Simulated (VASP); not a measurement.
Crystal: LuBi2ClO4.

```xyz
8
Lattice="3.8232 0.0000 0.0000 0.0000 3.8232 0.0000 0.0000 0.0000 8.8560" Properties=species:S:1:pos:R:3 pbc="T T T"
Bi    1.9116    1.9116    2.4859
Bi    1.9116    1.9116    6.3701
Lu    0.0000    0.0000    0.0000
Cl    0.0000    0.0000    4.4280
O     0.0000    1.9116    1.3461
O     1.9116    0.0000    1.3461
O     0.0000    1.9116    7.5099
O     1.9116    0.0000    7.5099
```

* Program: VASP 6.6.1
* Task: relaxation of cell and atoms
* Functional: LDA
* Potentials or basis: VASP PAW PBE potentials, release 64 (Bi_d, Lu, Cl, O)
* Cutoff: 600 eV
* k mesh: 6 × 6 × 4
* Occupations: gaussian, width 0.02 eV
* Spin: no spin polarisation

At the start: pressure -4.1 GPa; volume 16.18 Å³/atom.

**Question.** How do energy, volume and symmetry change on relaxing?

**Answer.** Over 12 steps the energy falls by 7.4 meV/atom and the volume is 15.55 Å³/atom (-3.9 %); space group P4/mmm (No. 123, to 0.05 Å).

Step by step:
| step | energy change (eV) | largest force (eV/Å) | pressure (GPa) | volume (Å³) |
| --- | --- | --- | --- | --- |
| 1 | 0.0000 | 0.3397 | -4.11 | 129.45 |
| 2 | 0.0168 | 1.0513 | 4.89 | 121.82 |
| 3 | -0.0507 | 0.2755 | -0.14 | 125.82 |
| 4 | -0.0560 | 0.0592 | -0.04 | 125.16 |
| 5 | -0.0560 | 0.0541 | -0.05 | 125.18 |
| 6 | -0.0569 | 0.0480 | -0.01 | 125.04 |
| 7 | -0.0581 | 0.0518 | 0.05 | 124.75 |
| 8 | -0.0576 | 0.0797 | 0.26 | 124.17 |
| 9 | -0.0583 | 0.0636 | 0.15 | 124.52 |
| 10 | -0.0588 | 0.0232 | -0.16 | 124.62 |
| 11 | -0.0588 | 0.0230 | -0.15 | 124.62 |
| 12 | -0.0590 | 0.0054 | 0.00 | 124.43 |

Final structure:
```
Bi Lu Cl O
1.0
     3.78704    0.00000    0.00000
     0.00000    3.78704    0.00000
     0.00000    0.00000    8.67643
Bi Lu Cl O
2 1 1 4
Direct
  0.50000 0.50000 0.28310
  0.50000 0.50000 0.71690
  0.00000 0.00000 0.00000
  0.00000 0.00000 0.50000
  0.00000 0.50000 0.15274
  0.50000 0.00000 0.15274
  0.00000 0.50000 0.84726
  0.50000 0.00000 0.84726
```

Caveat: the PAW data sets were made with another functional, which shifts forces and pressure a little.

Cost: the LDA cell relaxation behind this (8 atoms in its input) took 6.9 min of wall time on 4 MPI ranks of Intel Xeon Platinum 8488C (Sapphire Rapids). Command: `mpirun -np 4 vasp_std > vasp.out`. The host was shared with other jobs.
